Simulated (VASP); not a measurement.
# Ti2Ag in VASP: reference runs

Aim: a first look at Ti2Ag with PBE, on the cell as given.

All numbers are computed with VASP 6.6.1; they aren't measurements. Logs are shortened: lines on timing, memory, paths and dates and some standing lists are left out, and cuts for length are marked.

## Step 1: The cell of the first run

The cell holds a slab with vacuum, 6 atoms: a = 2.945 Å, b = 2.945 Å, c = 24.968 Å, α = 90.00°, β = 90.00°, γ = 90.00°.

## Step 2: Single point, PBE (the (0 0 1) slab of Ti2Ag, cut from the database cell, not relaxed)

INCAR

```
SYSTEM = Ti2Ag
ALGO = Normal
DIPOL = 0.5 0.5 0.500
EDIFF = 1E-7
ENCUT = 520
GGA = PE
IDIPOL = 3
ISIF = 2
ISMEAR = -1
LASPH = .TRUE.
LCHARG = .FALSE.
LDIPOL = .TRUE.
LREAL = .FALSE.
LWAVE = .FALSE.
NBANDS = 44
NELM = 80
PREC = Accurate
SIGMA = 0.05
```

KPOINTS

```
k-points
0
G
  9 9 1
  0 0 0
```

POSCAR

```
Ti2Ag
1.0
    2.9453282400      0.0000000000      0.0000000000
    0.0000000000      2.9453282400      0.0000000000
    0.0000000000      0.0000000000     24.9678121088
Ti Ag
4 2
Direct
    0.0000000000      0.0000000000      0.3003867526
    0.0000000000      0.0000000000      0.4628300705
    0.5000000000      0.5000000000      0.5371699295
    0.5000000000      0.5000000000      0.6996132474
    0.5000000000      0.5000000000      0.3816084116
    0.0000000000      0.0000000000      0.6183915884
```

Potentials or basis: VASP PAW PBE potentials, release 64 (Ti_sv, Ag).

The run is started by

```console
> cat potpaw_PBE.64/Ti_sv/POTCAR potpaw_PBE.64/Ag/POTCAR > POTCAR
> mpirun -np 1 vasp_std > vasp.out
```

OUTCAR:

```text
SYSTEM = Ti2Ag
   EDIFF = 1E-7
   ENCUT = 520
   GGA = PE
   ISIF = 2
   ISMEAR = -1
   LASPH = .TRUE.
   LREAL = .FALSE.
   NELM = 80
   PREC = Accurate

 ion  position               nearest neighbor table
   1  0.000  0.000  0.300-   5 2.91   5 2.91   5 2.91   5 2.91
   2  0.000  0.000  0.463-   3 2.79   3 2.79   3 2.79   3 2.79   5 2.91   5 2.91   5 2.91   5 2.91

   3  0.500  0.500  0.537-   2 2.79   2 2.79   2 2.79   2 2.79   6 2.91   6 2.91   6 2.91   6 2.91

   4  0.500  0.500  0.700-   6 2.91   6 2.91   6 2.91   6 2.91
   5  0.500  0.500  0.382-   2 2.91   2 2.91   2 2.91   2 2.91   1 2.91   1 2.91   1 2.91   1 2.91

   6  0.000  0.000  0.618-   3 2.91   3 2.91   3 2.91   3 2.91   4 2.91   4 2.91   4 2.91   4 2.91

  LATTYP: Found a simple tetragonal cell.
 ALAT       =     2.9453282400
 C/A-ratio  =     8.4770898434

  Lattice vectors:

 A1 = (   2.9453282400,   0.0000000000,   0.0000000000)
 A2 = (   0.0000000000,   2.9453282400,   0.0000000000)
 A3 = (   0.0000000000,   0.0000000000,  24.9678121088)

Analysis of symmetry for initial positions (statically):
=====================================================================
 Subroutine PRICEL returns:
 Original cell was already a primitive cell.

 Routine SETGRP: Setting up the symmetry group for a
 simple tetragonal supercell.

 Subroutine GETGRP returns: Found 16 space group operations
 (whereof  8 operations were pure point group operations)
 out of a pool of 16 trial point group operations.

The static configuration has the point symmetry C_4v.
 The point group associated with its full space group is D_4h.

Analysis of symmetry for dynamics (positions and initial velocities):
=====================================================================
 Subroutine PRICEL returns:
 Original cell was already a primitive cell.

 Routine SETGRP: Setting up the symmetry group for a
 simple tetragonal supercell.

 Subroutine GETGRP returns: Found 16 space group operations
 (whereof  8 operations were pure point group operations)
 out of a pool of 16 trial point group operations.

The dynamic configuration has the point symmetry C_4v.
 The point group associated with its full space group is D_4h.

 Subroutine INISYM returns: Found 16 space group operations
 (whereof  8 operations are pure point group operations),
 and found     1 'primitive' translations

----------------------------------------------------------------------------------------

                                     Primitive cell

  volume of cell :     216.5947

  direct lattice vectors                    reciprocal lattice vectors
     2.945328240  0.000000000  0.000000000     0.339520732  0.000000000  0.000000000
     0.000000000  2.945328240  0.000000000     0.000000000  0.339520732  0.000000000
     0.000000000  0.000000000 24.967812109     0.000000000  0.000000000  0.040051567

  length of vectors
     2.945328240  2.945328240 24.967812109     0.339520732  0.339520732  0.040051567

  position of ions in fractional coordinates (direct lattice)
     0.000000000  0.000000000  0.300386753
     0.000000000  0.000000000  0.462830070
     0.500000000  0.500000000  0.537169930
     0.500000000  0.500000000  0.699613247
     0.500000000  0.500000000  0.381608412
     0.000000000  0.000000000  0.618391588

  ion indices of the primitive-cell ions
   primitive index   ion index
                 1           1
                 2           2
                 3           3
                 4           4
                 5           5
                 6           6

----------------------------------------------------------------------------------------

 KPOINTS: k-points

Automatic generation of k-mesh.
 Grid dimensions read from file:
 generate k-points for:    9    9    1

 Generating k-lattice:

  Cartesian coordinates                     Fractional coordinates (reciprocal lattice)
     0.037724526  0.000000000  0.000000000     0.111111111  0.000000000  0.000000000
     0.000000000  0.037724526  0.000000000     0.000000000  0.111111111  0.000000000
     0.000000000  0.000000000  0.040051567     0.000000000  0.000000000  1.000000000

  Length of vectors
     0.037724526  0.037724526  0.040051567

  Shift w.r.t. Gamma in fractional coordinates (k-lattice)
     0.000000000  0.000000000  0.000000000

 Subroutine IBZKPT returns following result:
 ===========================================

 Found     15 irreducible k-points:

 Following reciprocal coordinates:
            Coordinates               Weight
  0.000000  0.000000  0.000000      1.000000
  0.111111  0.000000  0.000000      4.000000
  0.222222  0.000000  0.000000      4.000000
  0.333333  0.000000  0.000000      4.000000
  0.444444  0.000000  0.000000      4.000000
  0.111111  0.111111  0.000000      4.000000
  0.222222  0.111111  0.000000      8.000000
  0.333333  0.111111  0.000000      8.000000
  0.444444  0.111111  0.000000      8.000000
  0.222222  0.222222  0.000000      4.000000
  0.333333  0.222222  0.000000      8.000000
  0.444444  0.222222  0.000000      8.000000
  0.333333  0.333333  0.000000      4.000000
  0.444444  0.333333  0.000000      8.000000
  0.444444  0.444444  0.000000      4.000000
   k-points           NKPTS =     15   k-points in BZ     NKDIM =     15   number of bands    NBANDS=     44
   number of dos      NEDOS =    301   number of ions     NIONS =      6
   total plane-waves  NPLWV = 110592
   dimension x,y,z NGX =    24 NGY =   24 NGZ =  192
   dimension x,y,z NGXF=    48 NGYF=   48 NGZF=  384
   ions per type =               4   2
   NGX,Y,Z   is equivalent  to a cutoff of  13.55, 13.55, 12.78 a.u.
   NGXF,Y,Z  is equivalent  to a cutoff of  27.09, 27.09, 25.57 a.u.
 SYSTEM =  Ti2Ag
   PREC   = accura    normal or accurate (medium, high low for compatibility)
   ISTART =      0    job   : 0-new  1-cont  2-samecut
   ICHARG =      2    charge: 1-file 2-atom 10-const
   ISPIN  =      1    spin polarized calculation?
   LNONCOLLINEAR =      F non collinear calculations
   LSORBIT =      F    spin-orbit coupling
   LASPH  =      T    aspherical Exc in radial PAW
   ENCUT  =  520.0 eV  38.22 Ry    6.18 a.u.   5.48  5.48 46.42*2*pi/ulx,y,z
   NELM   =     80;   NELMIN=  2; NELMDL= -5     # of ELM steps
   EDIFF  = 0.1E-06   stopping-criterion for ELM
   LREAL  =      F    real-space projection
   EDIFFG = 0.1E-05   stopping-criterion for IOM
   NSW    =      0    number of steps for IOM
   IBRION =     -1    ionic relax: 0-MD 1-quasi-New 2-CG
   NFREE  =      0    steps in history (QN), initial steepest desc. (CG)
   ISIF   =      2    stress and relaxation
   ISYM   =      2    0-nonsym 1-usesym 2-fastsym
   POTIM  = 0.5000    time-step for ionic-motion
   TEBEG  =    0.0;   TEEND  =   0.0 temperature during run
   PSTRESS=    0.0 pullay stress
   NELECT =      70.0000    total number of electrons
   NUPDOWN=      -1.0000    fix difference up-down
   EMIN   =  10.00;   EMAX   =-10.00  energy-range for DOS
   EFERMI =   0.00;   METHOD = LEGACY
   ISMEAR =    -1;   SIGMA  =   0.05  broadening in eV -4-tet -1-fermi 0-gaus
   EFERMI_NEDOS =   21; number of points for ismear=-14 and -15
   IALGO  =     38    algorithm
   IMIX   =      4    mixing-type and parameters
     AMIX     =   0.40;   BMIX     =  1.00
     AMIX_MAG =   1.60;   BMIX_MAG =  1.00
  volume/ion in A,a.u.               =      36.10       243.61
  Fermi-wavevector in a.u.,A,eV,Ry     =   1.123462  2.123034 17.172809  1.262166
  Thomas-Fermi vector in A             =   2.260128
   LORBIT       =      0    0 simple, 1 ext, 2 COOP (PROOUT), +10 PAW based schemes
   GGA     = PE    functional components
   LHFCALC =     F    Hartree Fock is set to
   AEXX    =    0.0000 exact exchange contribution
   IVDW    =     0    specifies the selected vdW correction
   LEPSILON=     F    determine dielectric tensor
   LRPA    =     F    only Hartree local field effects (RPA)
 non-spin polarized calculation
  energy-cutoff  :      520.00
  volume of cell :      216.59
 maximum number of plane-waves:      5883
 NGX is ok and might be reduce to    24
   NGX = 11   NGY = 11   NGZ = 93

 dipolmoment           0.000000      0.000000     -0.000000 electrons x Angstroem

 number of electron      69.9999989 magnetization

 dipolmoment           0.000000      0.000000      0.000000 electrons x Angstroem

 Free energy of the ion-electron system (eV)
  ---------------------------------------------------
  ext. energy  EPLUGINS =         0.00000000
  ---------------------------------------------------
  free energy    TOTEN  =       -34.20870999 eV

  energy without entropy =      -34.12304447  energy(sigma->0) =      -34.16587723

 E-fermi :   2.1642     XC(G=0):  -6.4962

 val. band max:        2.1510850370   @ k =   0.4444   0.4444   0.0000
 cond. band min:       2.1755308344   @ k =   0.2222   0.2222   0.0000
 fundamental gap:      0.0244457974
 Fermi energy:         2.1641884980

 k-point     1 :       0.0000    0.0000    0.0000
  band No.  band energies     occupation
      1     -55.0404      2.00000
      2     -55.0404      2.00000
      3     -54.7806      2.00000
      4     -54.6537      2.00000
      5     -31.4785      2.00000
      6     -31.4785      2.00000
[... 36 lines left out ...]
     43       3.8588      0.00000
     44       3.9099      0.00000

 k-point     2 :       0.1111    0.0000    0.0000
  band No.  band energies     occupation
      1     -55.0364      2.00000
      2     -55.0364      2.00000
      3     -54.7727      2.00000
      4     -54.6535      2.00000
      5     -31.4746      2.00000
      6     -31.4746      2.00000
[... 36 lines left out ...]
     43       3.8637      0.00000
     44       3.9290      0.00000

 k-point     3 :       0.2222    0.0000    0.0000
  band No.  band energies     occupation
      1     -55.0264      2.00000
      2     -55.0264      2.00000
      3     -54.7515      2.00000
      4     -54.6541      2.00000
      5     -31.4646      2.00000
      6     -31.4646      2.00000
[... 36 lines left out ...]
     43       3.6867      0.00000
     44       3.7272      0.00000

 k-point     4 :       0.3333    0.0000    0.0000
  band No.  band energies     occupation
      1     -55.0149      2.00000
      2     -55.0149      2.00000
      3     -54.7229      2.00000
      4     -54.6592      2.00000
      5     -31.4533      2.00000
      6     -31.4533      2.00000
[... 459 lines left out ...]
     43       3.9012      0.00000
     44       3.9138      0.00000

 k-point    14 :       0.4444    0.3333    0.0000
  band No.  band energies     occupation
      1     -54.9826      2.00000
      2     -54.9826      2.00000
      3     -54.6634      2.00000
      4     -54.6523      2.00000
      5     -31.4223      2.00000
      6     -31.4223      2.00000
[... 36 lines left out ...]
     43       4.0610      0.00000
     44       4.1660      0.00000

 k-point    15 :       0.4444    0.4444    0.0000
  band No.  band energies     occupation
      1     -54.9753      2.00000
      2     -54.9753      2.00000
      3     -54.6522      2.00000
      4     -54.6484      2.00000
      5     -31.4154      2.00000
      6     -31.4154      2.00000
[... 36 lines left out ...]
     43       4.5415      0.00000
     44       4.6018      0.00000

------------------------ aborting loop because EDIFF is reached ----------------------------------------

 vacuum level on the upper side and lower side of the slab       (xc-potential included)        -0.145        -0.145

  FORCE on cell =-STRESS in cart. coord.  units (eV):
  Direction    XX          YY          ZZ          XY          YZ          ZX
  --------------------------------------------------------------------------------------
  -------------------------------------------------------------------------------------
  Total       -3.5583400     -3.5583400     -0.0967249      0.0000000      0.0000000     -0.0000000
  in kB      -26.3214699    -26.3214699     -0.7154854      0.0000000      0.0000000     -0.0000000
  external PRESSURE =     -17.7861417 kB  Pullay stress =       0.0000000 kB

 VOLUME and BASIS-vectors are now :
 -----------------------------------------------------------------------------
  energy-cutoff  :      520.00
  volume of cell :      216.59
      direct lattice vectors                 reciprocal lattice vectors
     2.945328240  0.000000000  0.000000000     0.339520732  0.000000000  0.000000000
     0.000000000  2.945328240  0.000000000     0.000000000  0.339520732  0.000000000
     0.000000000  0.000000000 24.967812109     0.000000000  0.000000000  0.040051567

 POSITION                                       TOTAL-FORCE (eV/Angst)
 -----------------------------------------------------------------------------------
      0.00000      0.00000      7.50000         0.000000     -0.000000      0.080959
      0.00000      0.00000     11.55585         0.000000     -0.000000      0.002277
      1.47266      1.47266     13.41196         0.000000      0.000000     -0.002277
      1.47266      1.47266     17.46781         0.000000      0.000000     -0.080959
      1.47266      1.47266      9.52793         0.000000      0.000000     -0.127069
      0.00000      0.00000     15.43988        -0.000000      0.000000      0.127069
 -----------------------------------------------------------------------------------
    total drift:                                0.000000     -0.000000     -0.000000

  FREE ENERGIE OF THE ION-ELECTRON SYSTEM (eV)
  ---------------------------------------------------
  free  energy   TOTEN  =       -34.2087099895 eV

  energy  without entropy=      -34.1230444672  energy(sigma->0) =      -34.16587723

 vacuum level on the upper side and lower side of the slab         5.936         5.936
```

Run time: 2.5 min. Hardware: 1 thread of Intel Xeon 6975P-C (Granite Rapids), shared host; peak memory 0.37 GiB.

Results:

| Property | Result |
| --- | --- |
| Free energy | -34.2087 eV |
| Largest force | 0.127 eV/Å |
| Band gap on the k mesh | none (metal or under the smearing width) |

Forces in eV/Å, atoms in the order of the input:
```
Ti   0.000  0.000  0.081
Ti   0.000  0.000  0.002
Ti   0.000  0.000 -0.002
Ti   0.000  0.000 -0.081
Ag   0.000  0.000 -0.127
Ag   0.000  0.000  0.127
```
